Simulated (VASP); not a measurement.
# Ce2In8Rh (P4/mmm) in VASP: single point with PBEsol

Aim: the single point of Ce2In8Rh with PBEsol.

Everything below comes from runs of VASP 6.6.1. Logs are shortened: lines on timing, memory, paths and dates and some standing lists are left out, and cuts for length are marked.

## Step 1: The cell of the first run

The structure is tetragonal, space group P4/mmm (No. 123). Conventional cell: a = 4.621 Å, b = 4.621 Å, c = 12.082 Å, α = 90.00°, β = 90.00°, γ = 90.00°. Within 4.2 Å of Ce (site symmetry 4mm) lie 12 In at 3.22 to 3.28 Å and 1 Rh at 3.71 Å. Within 4.3 Å of In (site symmetry mmm) lie 8 In at 3.27 Å and 4 Ce at 3.28 Å. In (site symmetry 2mm) has 2 Rh at 2.74 Å and 7 In at 2.94 to 3.27 Å and 2 Ce at 3.22 Å within 3.6 Å. In (site symmetry 4mm) has 8 In at 3.23 to 3.27 Å and 4 Ce at 3.27 Å within 4.2 Å. Rh (site symmetry 4/mmm) has 8 In at 2.74 Å and 2 Ce at 3.71 Å within 3.8 Å.

## Step 2: Single point, PBEsol, collinear spin, antiferromagnetic start

INCAR

```
PREC = Accurate
ENCUT = 520
EDIFF = 1E-7
ISMEAR = 0
SIGMA = 0.1
LREAL = F
LASPH = T
NELM = 150
ALGO = Normal
ISIF = 2
LWAVE = F
LCHARG = F
ISPIN = 2
MAGMOM = 0.64 -0.64 0 0 0 0 0 0 0 0 0
LORBIT = 11
LMAXMIX = 6
GGA = PS
NBANDS = 86
KPAR = 4
```

KPOINTS

```
Automatic mesh
0
Gamma
  6 6 2
```

POSCAR

```
Ce2In8Rh
1.0
    4.6209213252      0.0000000000      0.0000000000
    0.0000000000      4.6209213252      0.0000000000
    0.0000000000      0.0000000000     12.0819328465
Ce In Rh
2 8 1
Direct
    0.0000000000      0.0000000000      0.3068532220
    0.0000000000      0.0000000000      0.6931467767
    0.5000000000      0.0000000000      0.4999999974
    0.0000000000      0.5000000000      0.4999999974
    0.5000000000      0.0000000000      0.1218033251
    0.0000000000      0.5000000000      0.1218033251
    0.5000000000      0.0000000000      0.8781966792
    0.0000000000      0.5000000000      0.8781966792
    0.5000000000      0.5000000000      0.3082078259
    0.5000000000      0.5000000000      0.6917921773
    0.0000000000      0.0000000000     -0.0000000050
```

Potentials or basis: VASP PAW PBE potentials, release 64 (Ce, In_d, Rh_pv).

The run is started by

```bash
cat potpaw_PBE.64/Ce/POTCAR potpaw_PBE.64/In_d/POTCAR potpaw_PBE.64/Rh_pv/POTCAR > POTCAR
mpirun -np 4 vasp_std > vasp.out
```

OUTCAR:

```text
PREC = Accurate
   ENCUT = 520
   EDIFF = 1E-7
   ISMEAR = 0
   LREAL = F
   LASPH = T
   NELM = 150
   ISIF = 2
   ISPIN = 2
   LORBIT = 11
   GGA = PS

 ion  position               nearest neighbor table
   1  0.000  0.000  0.307-   5 3.22   6 3.22   6 3.22   5 3.22   9 3.27   9 3.27   9 3.27   9 3.27
                             3 3.28   4 3.28   4 3.28   3 3.28
   2  0.000  0.000  0.693-   7 3.22   8 3.22   8 3.22   7 3.22  10 3.27  10 3.27  10 3.27  10 3.27
                             3 3.28   4 3.28   4 3.28   3 3.28
   3  0.500  0.000  0.500-   4 3.27   4 3.27   4 3.27   4 3.27   9 3.27   9 3.27  10 3.27  10 3.27
                             1 3.28   1 3.28   2 3.28   2 3.28
   4  0.000  0.500  0.500-   3 3.27   3 3.27   3 3.27   3 3.27   9 3.27   9 3.27  10 3.27  10 3.27
                             1 3.28   1 3.28   2 3.28   2 3.28
   5  0.500  0.000  0.122-  11 2.74  11 2.74   7 2.94   1 3.22   1 3.22   9 3.23   9 3.23   6 3.27
                             6 3.27   6 3.27   6 3.27
   6  0.000  0.500  0.122-  11 2.74  11 2.74   8 2.94   1 3.22   1 3.22   9 3.23   9 3.23   5 3.27
                             5 3.27   5 3.27   5 3.27
   7  0.500  0.000  0.878-  11 2.74  11 2.74   5 2.94   2 3.22   2 3.22  10 3.23  10 3.23   8 3.27
                             8 3.27   8 3.27   8 3.27
   8  0.000  0.500  0.878-  11 2.74  11 2.74   6 2.94   2 3.22   2 3.22  10 3.23  10 3.23   7 3.27
                             7 3.27   7 3.27   7 3.27
   9  0.500  0.500  0.308-   5 3.23   6 3.23   5 3.23   6 3.23   1 3.27   1 3.27   1 3.27   1 3.27
                             3 3.27   4 3.27   3 3.27   4 3.27
  10  0.500  0.500  0.692-   7 3.23   8 3.23   7 3.23   8 3.23   2 3.27   2 3.27   2 3.27   2 3.27
                             3 3.27   4 3.27   3 3.27   4 3.27
  11  0.000  0.000  1.000-   7 2.74   8 2.74   8 2.74   7 2.74   6 2.74   5 2.74   5 2.74   6 2.74

  LATTYP: Found a simple tetragonal cell.
 ALAT       =     4.6209213252
 C/A-ratio  =     2.6146155704

  Lattice vectors:

 A1 = (   4.6209213252,   0.0000000000,   0.0000000000)
 A2 = (   0.0000000000,   4.6209213252,   0.0000000000)
 A3 = (   0.0000000000,   0.0000000000,  12.0819328465)

Analysis of symmetry for initial positions (statically):
=====================================================================
 Subroutine PRICEL returns:
 Original cell was already a primitive cell.

 Routine SETGRP: Setting up the symmetry group for a
 simple tetragonal supercell.

 Subroutine GETGRP returns: Found 16 space group operations
 (whereof 16 operations were pure point group operations)
 out of a pool of 16 trial point group operations.

The static configuration has the point symmetry D_4h.

Analysis of symmetry for dynamics (positions and initial velocities):
=====================================================================
 Subroutine PRICEL returns:
 Original cell was already a primitive cell.

 Routine SETGRP: Setting up the symmetry group for a
 simple tetragonal supercell.

 Subroutine GETGRP returns: Found 16 space group operations
 (whereof 16 operations were pure point group operations)
 out of a pool of 16 trial point group operations.

The dynamic configuration has the point symmetry D_4h.

Analysis of structural, dynamic, and magnetic symmetry:
=====================================================================
 Subroutine PRICEL returns:
 Original cell was already a primitive cell.

 Routine SETGRP: Setting up the symmetry group for a
 simple tetragonal supercell.

 Subroutine GETGRP returns: Found 16 space group operations
 (whereof 16 operations were pure point group operations)
 out of a pool of 16 trial point group operations.

The overall configuration has the point symmetry D_4h.

 Subroutine INISYM returns: Found 16 space group operations
 (whereof 16 operations are pure point group operations),
 and found     1 'primitive' translations

----------------------------------------------------------------------------------------

                                     Primitive cell

  volume of cell :     257.9845

  direct lattice vectors                    reciprocal lattice vectors
     4.620921325  0.000000000  0.000000000     0.216407060  0.000000000  0.000000000
[... 102 lines left out ...]
   NSW    =      0    number of steps for IOM
   IBRION =     -1    ionic relax: 0-MD 1-quasi-New 2-CG
   NFREE  =      0    steps in history (QN), initial steepest desc. (CG)
   ISIF   =      2    stress and relaxation
   ISYM   =      2    0-nonsym 1-usesym 2-fastsym
   POTIM  = 0.5000    time-step for ionic-motion
   TEBEG  =    0.0;   TEEND  =   0.0 temperature during run
   PSTRESS=    0.0 pullay stress
   NELECT =     143.0000    total number of electrons
   NUPDOWN=      -1.0000    fix difference up-down
   EMIN   =  10.00;   EMAX   =-10.00  energy-range for DOS
   EFERMI =   0.00;   METHOD = LEGACY
   ISMEAR =     0;   SIGMA  =   0.10  broadening in eV -4-tet -1-fermi 0-gaus
   EFERMI_NEDOS =   21; number of points for ismear=-14 and -15
   IALGO  =     38    algorithm
   IMIX   =      4    mixing-type and parameters
     AMIX     =   0.40;   BMIX     =  1.00
     AMIX_MAG =   1.60;   BMIX_MAG =  1.00
  volume/ion in A,a.u.               =      23.45       158.27
  Fermi-wavevector in a.u.,A,eV,Ry     =   1.344794  2.541292 24.605728  1.808470
  Thomas-Fermi vector in A             =   2.472759
   LORBIT       =     11    0 simple, 1 ext, 2 COOP (PROOUT), +10 PAW based schemes
   GGA     = PS    functional components
   LHFCALC =     F    Hartree Fock is set to
   AEXX    =    0.0000 exact exchange contribution
   IVDW    =     0    specifies the selected vdW correction
   LEPSILON=     F    determine dielectric tensor
   LRPA    =     F    only Hartree local field effects (RPA)
 spin polarized calculation
 Gauss-broadening in eV      SIGMA  =   0.10
  energy-cutoff  :      520.00
  volume of cell :      257.98
 maximum number of plane-waves:      6974
 NGX is ok and might be reduce to    36
   NGX = 17   NGY = 17   NGZ = 45

 number of electron     143.0000000 magnetization       0.0000000

 number of electron     142.9999949 magnetization      -0.0000000

 Free energy of the ion-electron system (eV)
  ---------------------------------------------------
  ext. energy  EPLUGINS =         0.00000000
  ---------------------------------------------------
  free energy    TOTEN  =       -50.13719584 eV

  energy without entropy =      -50.08422829  energy(sigma->0) =      -50.11071207

 E-fermi :   8.5312     XC(G=0): -11.1113

 val. band max:        8.5212951823   @ k =   0.5000   0.0000   0.5000
 cond. band min:       8.5336732593   @ k =   0.0000   0.0000   0.0000
 fundamental gap:      0.0123780770
 Fermi energy:         8.5311809161

 spin component 1

 k-point     1 :       0.0000    0.0000    0.0000
  band No.  band energies     occupation
      1     -37.3952      1.00000
      2     -37.3952      1.00000
      3     -37.3618      1.00000
      4     -26.0945      1.00000
      5     -25.8226      1.00000
      6      -9.0205      1.00000
[... 1709 lines left out ...]
     82       9.1007      0.00000
     83       9.2106      0.00000
 Fermi energy:         8.5311809161

 spin component 2

 k-point     1 :       0.0000    0.0000    0.0000
  band No.  band energies     occupation
      1     -37.3952      1.00000
      2     -37.3952      1.00000
      3     -37.3618      1.00000
      4     -26.0945      1.00000
      5     -25.8226      1.00000
      6      -9.0204      1.00000
[... 1709 lines left out ...]
     82       9.1007      0.00000
     83       9.2106      0.00000
 [bands above 83 left out]

------------------------ aborting loop because EDIFF is reached ----------------------------------------

  FORCE on cell =-STRESS in cart. coord.  units (eV):
  Direction    XX          YY          ZZ          XY          YZ          ZX
  --------------------------------------------------------------------------------------
  -------------------------------------------------------------------------------------
  Total       -0.1032296     -0.1032296     -0.1077916      0.0000000      0.0000000     -0.0000000
  in kB       -0.6410936     -0.6410936     -0.6694252      0.0000000      0.0000000     -0.0000000
  external PRESSURE =      -0.6505375 kB  Pullay stress =       0.0000000 kB

 VOLUME and BASIS-vectors are now :
 -----------------------------------------------------------------------------
  energy-cutoff  :      520.00
  volume of cell :      257.98
      direct lattice vectors                 reciprocal lattice vectors
     4.620921325  0.000000000  0.000000000     0.216407060  0.000000000  0.000000000
     0.000000000  4.620921325  0.000000000     0.000000000  0.216407060  0.000000000
     0.000000000  0.000000000 12.081932847     0.000000000  0.000000000  0.082768214

 POSITION                                       TOTAL-FORCE (eV/Angst)
 -----------------------------------------------------------------------------------
      0.00000      0.00000      3.70738        -0.000000      0.000000      0.000509
      0.00000      0.00000      8.37455        -0.000000      0.000000     -0.000509
      2.31046      0.00000      6.04097        -0.000000      0.000000      0.000000
      0.00000      2.31046      6.04097        -0.000000      0.000000      0.000000
      2.31046      0.00000      1.47162        -0.000000      0.000000      0.008926
      0.00000      2.31046      1.47162         0.000000      0.000000      0.008926
      2.31046      0.00000     10.61031        -0.000000      0.000000     -0.008926
      0.00000      2.31046     10.61031        -0.000000      0.000000     -0.008926
      2.31046      2.31046      3.72375         0.000000     -0.000000      0.001929
      2.31046      2.31046      8.35819        -0.000000     -0.000000     -0.001929
      0.00000      0.00000     12.08193        -0.000000      0.000000      0.000000
 -----------------------------------------------------------------------------------
    total drift:                                0.000000      0.000000      0.000070

  FREE ENERGIE OF THE ION-ELECTRON SYSTEM (eV)
  ---------------------------------------------------
  free  energy   TOTEN  =       -50.1371958450 eV

  energy  without entropy=      -50.0842282946  energy(sigma->0) =      -50.11071207

 total charge

# of ion       s       p       d       f       tot
--------------------------------------------------
    1        2.012   5.670   0.990   0.987   9.659
    2        2.012   5.670   0.990   0.987   9.659
    3        0.932   0.669   9.845   0.000  11.446
    4        0.932   0.669   9.845   0.000  11.446
    5        0.903   0.716   9.866   0.000  11.486
    6        0.903   0.716   9.866   0.000  11.486
    7        0.903   0.716   9.866   0.000  11.486
    8        0.903   0.716   9.866   0.000  11.486
    9        0.920   0.694   9.846   0.000  11.460
   10        0.920   0.694   9.846   0.000  11.460
   11        0.335   6.240   7.288   0.000  13.863
--------------------------------------------------
tot         11.678  23.170  88.114   1.974 124.936

 magnetization (x)

# of ion       s       p       d       f       tot
--------------------------------------------------
    1       -0.001  -0.001   0.014   0.551   0.563
    2        0.001   0.001  -0.014  -0.551  -0.563
    3        0.000   0.000   0.000   0.000   0.000
    4        0.000   0.000   0.000   0.000   0.000
    5        0.002   0.004   0.000   0.000   0.005
    6        0.002   0.004   0.000   0.000   0.005
    7       -0.002  -0.004  -0.000   0.000  -0.005
    8       -0.002  -0.004  -0.000   0.000  -0.005
    9        0.001   0.011   0.001   0.000   0.013
   10       -0.001  -0.011  -0.001   0.000  -0.013
   11        0.000   0.000   0.000   0.000   0.000
--------------------------------------------------
tot          0.000   0.000   0.000   0.000   0.000
```

It took 11 min on 4 MPI ranks of Intel Xeon 6975P-C (Granite Rapids), shared host; peak memory 0.89 GiB.

Results:

```yaml
Free_energy: -50.1372 eV
Pressure: -0.1 GPa
Largest_force: 0.009 eV/Å
Net_moment: 0.00 μB per cell
Site_moments: Ce +0.56, -0.56; In +0.00, +0.01, -0.01 (each value once); Rh +0.00 μB
Valence_electrons_inside_the_program's_atomic_spheres: Ce 9.66; In 11.45, 11.49, 11.46 (each value once); Rh 13.86
```

Forces on the atoms (eV/Å):
```
Ce   0.000  0.000  0.001
Ce   0.000  0.000 -0.001
In   0.000  0.000  0.000
In   0.000  0.000  0.000
In   0.000  0.000  0.009
In   0.000  0.000  0.009
In   0.000  0.000 -0.009
In   0.000  0.000 -0.009
In   0.000  0.000  0.002
In   0.000  0.000 -0.002
Rh   0.000  0.000  0.000
```

Caveat: the magnetic or orbital state may not be the lowest; the antiferromagnetic order is the one typed at the start, and another may lie lower; the PAW data sets were made with another functional, which shifts forces and pressure a little; spin-orbit coupling is left out, which moves the levels of the heavy elements; semilocal functionals describe open f shells poorly, which spoils levels, moments and volumes.
